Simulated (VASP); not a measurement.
# Ta3Sb (Pm-3n) in VASP: relaxation of cell and atoms with BLYP+D3(BJ)

Aim: the relaxation of cell and atoms of Ta3Sb with BLYP+D3(BJ).

All numbers are computed with VASP 6.6.1; they aren't measurements. Logs are shortened: lines on timing, memory, paths and dates and some standing lists are left out, and cuts for length are marked.

**1. The cell of the first run**

Symmetry: Pm-3n, No. 223, cubic system. The conventional cell has a = 5.265 Å, b = 5.265 Å, c = 5.265 Å, α = 90.00°, β = 90.00°, γ = 90.00°. Within 3.5 Å of Ta (site symmetry -4m2) lie 10 Ta at 2.63 to 3.22 Å and 4 Sb at 2.94 Å. Sb (site symmetry m-3) has 12 Ta at 2.94 Å within 3.9 Å.

**2. Relaxation of cell and atoms, BLYP+D3(BJ)**

Contents of INCAR:

```
SYSTEM = Ta3Sb
PREC     = Accurate       ! precision mode
ENCUT    = 600            ! plane-wave cutoff, eV
EDIFF    = 1E-7           ! SCF threshold, eV
ISMEAR   = -1             ! smearing method
SIGMA    = 0.1            ! smearing width, eV
LREAL    = .FALSE.        ! projectors in reciprocal space
LASPH    = .TRUE.         ! aspherical terms in the spheres
NELM     = 100            ! most SCF steps
ALGO     = Normal         ! electronic algorithm
ISIF     = 3              ! what is computed and relaxed
LWAVE    = .FALSE.        ! write WAVECAR
LCHARG   = .FALSE.        ! write CHGCAR
GGA      = B5             ! functional
ALDAX    = 1.0          
AGGAX    = 1.0          
AGGAC    = 1.0          
ALDAC    = 0.0          
IVDW     = 12             ! dispersion correction
VDW_S6   = 1.0          
VDW_S8   = 2.6996       
VDW_A1   = 0.4298       
VDW_A2   = 4.2359       
IBRION   = 2              ! ionic algorithm
NSW      = 100            ! ionic steps
EDIFFG   = -0.01          ! ionic threshold
```

Contents of KPOINTS:

```
Automatic mesh
0
G
  6 6 6
  0 0 0
```

Contents of POSCAR:

```
Ta3Sb
1.0
    5.2650000000      0.0000000000      0.0000000000
    0.0000000000      5.2650000000      0.0000000000
    0.0000000000      0.0000000000      5.2650000000
Ta Sb
6 2
Direct
    0.2500000000      0.0000000000      0.5000000000
    0.5000000000      0.7500000000      0.0000000000
    0.7500000000      0.0000000000      0.5000000000
    0.5000000000      0.2500000000      0.0000000000
    0.0000000000      0.5000000000      0.7500000000
    0.0000000000      0.5000000000      0.2500000000
    0.0000000000      0.0000000000      0.0000000000
    0.5000000000      0.5000000000      0.5000000000
```

Potentials or basis: VASP PAW PBE potentials, release 64 (Ta_pv, Sb).

Command:

```bash
> cat potpaw_PBE.64/Ta_pv/POTCAR potpaw_PBE.64/Sb/POTCAR > POTCAR
> mpirun -np 1 vasp_std > vasp.out
```

OUTCAR:

```text
SYSTEM = Ta3Sb
   PREC = Accurate
   ENCUT = 600
   EDIFF = 1E-7
   ISMEAR = -1
   LREAL = .FALSE.
   LASPH = .TRUE.
   NELM = 100
   ISIF = 3
   GGA = B5
   IVDW = 12
   IBRION = 2
   NSW = 100
   EDIFFG = -0.01
 IVDW          = 12

 ion  position               nearest neighbor table
   1  0.250  0.000  0.500-   3 2.63   3 2.63   8 2.94   7 2.94   8 2.94   7 2.94   4 3.22   2 3.22
                             4 3.22   5 3.22   5 3.22   6 3.22   6 3.22   2 3.22
   2  0.500  0.750  0.000-   4 2.63   4 2.63   8 2.94   8 2.94   7 2.94   7 2.94   1 3.22   1 3.22
                             3 3.22   5 3.22   6 3.22   5 3.22   6 3.22   3 3.22
   3  0.750  0.000  0.500-   1 2.63   1 2.63   8 2.94   7 2.94   8 2.94   7 2.94   4 3.22   2 3.22
                             4 3.22   5 3.22   5 3.22   6 3.22   6 3.22   2 3.22
   4  0.500  0.250  0.000-   2 2.63   2 2.63   8 2.94   8 2.94   7 2.94   7 2.94   3 3.22   1 3.22
                             3 3.22   5 3.22   6 3.22   5 3.22   6 3.22   1 3.22
   5  0.000  0.500  0.750-   6 2.63   6 2.63   8 2.94   7 2.94   7 2.94   8 2.94   3 3.22   4 3.22
                             1 3.22   3 3.22   1 3.22   2 3.22   4 3.22   2 3.22
   6  0.000  0.500  0.250-   5 2.63   5 2.63   8 2.94   7 2.94   7 2.94   8 2.94   3 3.22   4 3.22
                             1 3.22   3 3.22   1 3.22   2 3.22   4 3.22   2 3.22
   7  0.000  0.000  0.000-   1 2.94   2 2.94   3 2.94   4 2.94   5 2.94   6 2.94   1 2.94   3 2.94
                             5 2.94   6 2.94   2 2.94   4 2.94
   8  0.500  0.500  0.500-   1 2.94   2 2.94   3 2.94   4 2.94   5 2.94   6 2.94   2 2.94   4 2.94
                             1 2.94   3 2.94   5 2.94   6 2.94

  LATTYP: Found a simple cubic cell.
 ALAT       =     5.2650000000

  Lattice vectors:

 A1 = (   5.2650000000,   0.0000000000,   0.0000000000)
 A2 = (   0.0000000000,   5.2650000000,   0.0000000000)
 A3 = (   0.0000000000,   0.0000000000,   5.2650000000)

Analysis of symmetry for initial positions (statically):
=====================================================================
 Subroutine PRICEL returns:
 Original cell was already a primitive cell.

 Routine SETGRP: Setting up the symmetry group for a
 simple cubic supercell.

 Subroutine GETGRP returns: Found 48 space group operations
 (whereof 24 operations were pure point group operations)
 out of a pool of 48 trial point group operations.

The static configuration has the point symmetry T_h .
 The point group associated with its full space group is O_h .

Analysis of symmetry for dynamics (positions and initial velocities):
=====================================================================
 Subroutine PRICEL returns:
 Original cell was already a primitive cell.

 Routine SETGRP: Setting up the symmetry group for a
 simple cubic supercell.

 Subroutine GETGRP returns: Found 48 space group operations
 (whereof 24 operations were pure point group operations)
 out of a pool of 48 trial point group operations.

The dynamic configuration has the point symmetry T_h .
 The point group associated with its full space group is O_h .

 Subroutine INISYM returns: Found 48 space group operations
 (whereof 24 operations are pure point group operations),
 and found     1 'primitive' translations

----------------------------------------------------------------------------------------

                                     Primitive cell

  volume of cell :     145.9470

  direct lattice vectors                    reciprocal lattice vectors
     5.265000000  0.000000000  0.000000000     0.189933523  0.000000000  0.000000000
     0.000000000  5.265000000  0.000000000     0.000000000  0.189933523  0.000000000
     0.000000000  0.000000000  5.265000000     0.000000000  0.000000000  0.189933523

  length of vectors
     5.265000000  5.265000000  5.265000000     0.189933523  0.189933523  0.189933523

  position of ions in fractional coordinates (direct lattice)
     0.250000000  0.000000000  0.500000000
     0.500000000  0.750000000  0.000000000
     0.750000000  0.000000000  0.500000000
     0.500000000  0.250000000  0.000000000
     0.000000000  0.500000000  0.750000000
     0.000000000  0.500000000  0.250000000
     0.000000000  0.000000000  0.000000000
     0.500000000  0.500000000  0.500000000

  ion indices of the primitive-cell ions
   primitive index   ion index
                 1           1
                 2           2
                 3           3
                 4           4
                 5           5
                 6           6
                 7           7
                 8           8

----------------------------------------------------------------------------------------

 KPOINTS: Automatic mesh

Automatic generation of k-mesh.
 Grid dimensions read from file:
 generate k-points for:    6    6    6

 Generating k-lattice:

  Cartesian coordinates                     Fractional coordinates (reciprocal lattice)
     0.031655587  0.000000000  0.000000000     0.166666667  0.000000000  0.000000000
     0.000000000  0.031655587  0.000000000     0.000000000  0.166666667  0.000000000
     0.000000000  0.000000000  0.031655587     0.000000000  0.000000000  0.166666667

  Length of vectors
     0.031655587  0.031655587  0.031655587

  Shift w.r.t. Gamma in fractional coordinates (k-lattice)
     0.000000000  0.000000000  0.000000000

 Subroutine IBZKPT returns following result:
 ===========================================

 Found     20 irreducible k-points:

 Following reciprocal coordinates:
            Coordinates               Weight
  0.000000  0.000000  0.000000      1.000000
  0.166667  0.000000  0.000000      6.000000
  0.333333  0.000000  0.000000      6.000000
  0.500000  0.000000  0.000000      3.000000
  0.166667  0.166667  0.000000     12.000000
  0.333333  0.166667  0.000000     24.000000
[... 12 lines left out ...]
  0.500000  0.500000  0.333333      6.000000
  0.500000  0.500000  0.500000      1.000000
   k-points           NKPTS =     20   k-points in BZ     NKDIM =     20   number of bands    NBANDS=     45
   number of dos      NEDOS =    301   number of ions     NIONS =      8
   total plane-waves  NPLWV =  74088
   dimension x,y,z NGX =    42 NGY =   42 NGZ =   42
   dimension x,y,z NGXF=    84 NGYF=   84 NGZF=   84
   ions per type =               6   2
   NGX,Y,Z   is equivalent  to a cutoff of  13.26, 13.26, 13.26 a.u.
   NGXF,Y,Z  is equivalent  to a cutoff of  26.52, 26.52, 26.52 a.u.
 SYSTEM =  Ta3Sb
   PREC   = accura    normal or accurate (medium, high low for compatibility)
   ISTART =      0    job   : 0-new  1-cont  2-samecut
   ICHARG =      2    charge: 1-file 2-atom 10-const
   ISPIN  =      1    spin polarized calculation?
   LNONCOLLINEAR =      F non collinear calculations
   LSORBIT =      F    spin-orbit coupling
   LASPH  =      T    aspherical Exc in radial PAW
   ENCUT  =  600.0 eV  44.10 Ry    6.64 a.u.  10.52 10.52 10.52*2*pi/ulx,y,z
   NELM   =    100;   NELMIN=  2; NELMDL= -5     # of ELM steps
   EDIFF  = 0.1E-06   stopping-criterion for ELM
   LREAL  =      F    real-space projection
   EDIFFG = -.1E-01   stopping-criterion for IOM
   NSW    =    100    number of steps for IOM
   IBRION =      2    ionic relax: 0-MD 1-quasi-New 2-CG
   NFREE  =      1    steps in history (QN), initial steepest desc. (CG)
   ISIF   =      3    stress and relaxation
   ISYM   =      2    0-nonsym 1-usesym 2-fastsym
   POTIM  = 0.5000    time-step for ionic-motion
   TEBEG  =    0.0;   TEEND  =   0.0 temperature during run
   PSTRESS=    0.0 pullay stress
   NELECT =      76.0000    total number of electrons
   NUPDOWN=      -1.0000    fix difference up-down
   EMIN   =  10.00;   EMAX   =-10.00  energy-range for DOS
   EFERMI =   0.00;   METHOD = LEGACY
   ISMEAR =    -1;   SIGMA  =   0.10  broadening in eV -4-tet -1-fermi 0-gaus
   EFERMI_NEDOS =   21; number of points for ismear=-14 and -15
   IALGO  =     38    algorithm
   IMIX   =      4    mixing-type and parameters
     AMIX     =   0.40;   BMIX     =  1.00
     AMIX_MAG =   1.60;   BMIX_MAG =  1.00
  volume/ion in A,a.u.               =      18.24       123.11
  Fermi-wavevector in a.u.,A,eV,Ry     =   1.317087  2.488933 23.602258  1.734717
  Thomas-Fermi vector in A             =   2.447153
   LORBIT       =      0    0 simple, 1 ext, 2 COOP (PROOUT), +10 PAW based schemes
   GGA     = B5    functional components
   LHFCALC =     F    Hartree Fock is set to
   AEXX    =    0.0000 exact exchange contribution
   IVDW    =    12    specifies the selected vdW correction
   LEPSILON=     F    determine dielectric tensor
   LRPA    =     F    only Hartree local field effects (RPA)
 conjugate gradient relaxation of ions
 non-spin polarized calculation
  energy-cutoff  :      600.00
  volume of cell :      145.95
 maximum number of plane-waves:      4945
   NGX = 21   NGY = 21   NGZ = 21

--------------------------------------- Ionic step        1  -------------------------------------------

 number of electron      75.9999979 magnetization

 Free energy of the ion-electron system (eV)
  ---------------------------------------------------
  ext. energy  EPLUGINS =         0.00000000
  ---------------------------------------------------
  free energy    TOTEN  =       -67.79489298 eV

  energy without entropy =      -67.68752728  energy(sigma->0) =      -67.74121013

------------------------ aborting loop because EDIFF is reached ----------------------------------------

 Edisp (eV)  -13.35704

 E6    (eV) :    -2.8610

 E8    (eV) :   -10.4961

  FORCE on cell =-STRESS in cart. coord.  units (eV):
  Direction    XX          YY          ZZ          XY          YZ          ZX
  --------------------------------------------------------------------------------------
  -------------------------------------------------------------------------------------
  Total      -2.90814    -2.90814    -2.90814     0.00000    -0.00000    -0.00000
  in kB     -31.92494   -31.92494   -31.92494     0.00000    -0.00000    -0.00000
  external pressure =      -31.92 kB  Pullay stress =        0.00 kB
[... 75 lines left out ...]
  energy  without entropy=      -80.9534916928  energy(sigma->0) =      -81.00291245

--------------------------------------- Ionic step        3  -------------------------------------------

 number of electron      75.9999980 magnetization

 Free energy of the ion-electron system (eV)
  ---------------------------------------------------
  ext. energy  EPLUGINS =         0.00000000
  ---------------------------------------------------
  free energy    TOTEN  =       -67.58864361 eV

  energy without entropy =      -67.48406783  energy(sigma->0) =      -67.53635572

 E-fermi :   8.6166     XC(G=0): -11.8604

 val. band max:        8.4611793797   @ k =   0.5000   0.5000   0.1667
 cond. band min:       8.6171880587   @ k =   0.5000   0.5000   0.0000
 fundamental gap:      0.1560086790
 Fermi energy:         8.6166396727

 k-point     1 :       0.0000    0.0000    0.0000
  band No.  band energies     occupation
      1     -26.2255      2.00000
      2     -26.2255      2.00000
      3     -26.0927      2.00000
      4     -25.6095      2.00000
      5     -25.6095      2.00000
      6     -25.6095      2.00000
[... 990 lines left out ...]
  FREE ENERGIE OF THE ION-ELECTRON SYSTEM (eV)
  ---------------------------------------------------
  free  energy   TOTEN  =       -81.1760932536 eV

  energy  without entropy=      -81.0715174671  energy(sigma->0) =      -81.12380536

 reached required accuracy - stopping structural energy minimisation
```

It took 11 min on 1 thread of Intel Xeon Platinum 8259CL at 2.50GHz (Skylake/Cascade Lake), shared host; peak memory 0.35 GiB.

Results:

* Free energy: -81.1761 eV
* Relaxed volume: 17.95 Å³/atom
* Relaxed cell: a = 5.236 Å, b = 5.236 Å, c = 5.236 Å, α = 90.00°, β = 90.00°, γ = 90.00°
* Space group after relaxing (to 0.1 Å): Pm-3n (No. 223)
* Energy gained by relaxing: 3.0 meV/atom
* Ionic steps: 3
* Pressure after relaxing: 0.0 GPa
* Band gap on the k mesh: zero (bands 38 and 39 overlap by 0.54 eV)
* Dispersion energy per atom: -1.698 eV

Step by step:
```tsv
step	energy change (eV)	largest force (eV/Å)	pressure (GPa)	volume (Å³)
1	0.0000	0.0000	-3.19	145.95
2	0.0996	0.0000	7.95	138.40
3	-0.0242	0.0000	-0.04	143.59
```

Final structure:
```
CELL_PARAMETERS angstrom
5.23647 0.00000 0.00000
0.00000 5.23647 0.00000
0.00000 0.00000 5.23647
ATOMIC_POSITIONS crystal
Ta 0.25000 0.00000 0.50000
Ta 0.50000 0.75000 0.00000
Ta 0.75000 0.00000 0.50000
Ta 0.50000 0.25000 0.00000
Ta 0.00000 0.50000 0.75000
Ta 0.00000 0.50000 0.25000
Sb 0.00000 0.00000 0.00000
Sb 0.50000 0.50000 0.50000
```

Caveat: the dispersion term is far too large for a dense solid, which distorts pressure and volume; the PAW data sets were made with another functional, which shifts forces and pressure a little; spin-orbit coupling is left out, which moves the levels of the heavy elements.

The gap in the log of VASP goes by the Fermi energy; the results here count the filled bands.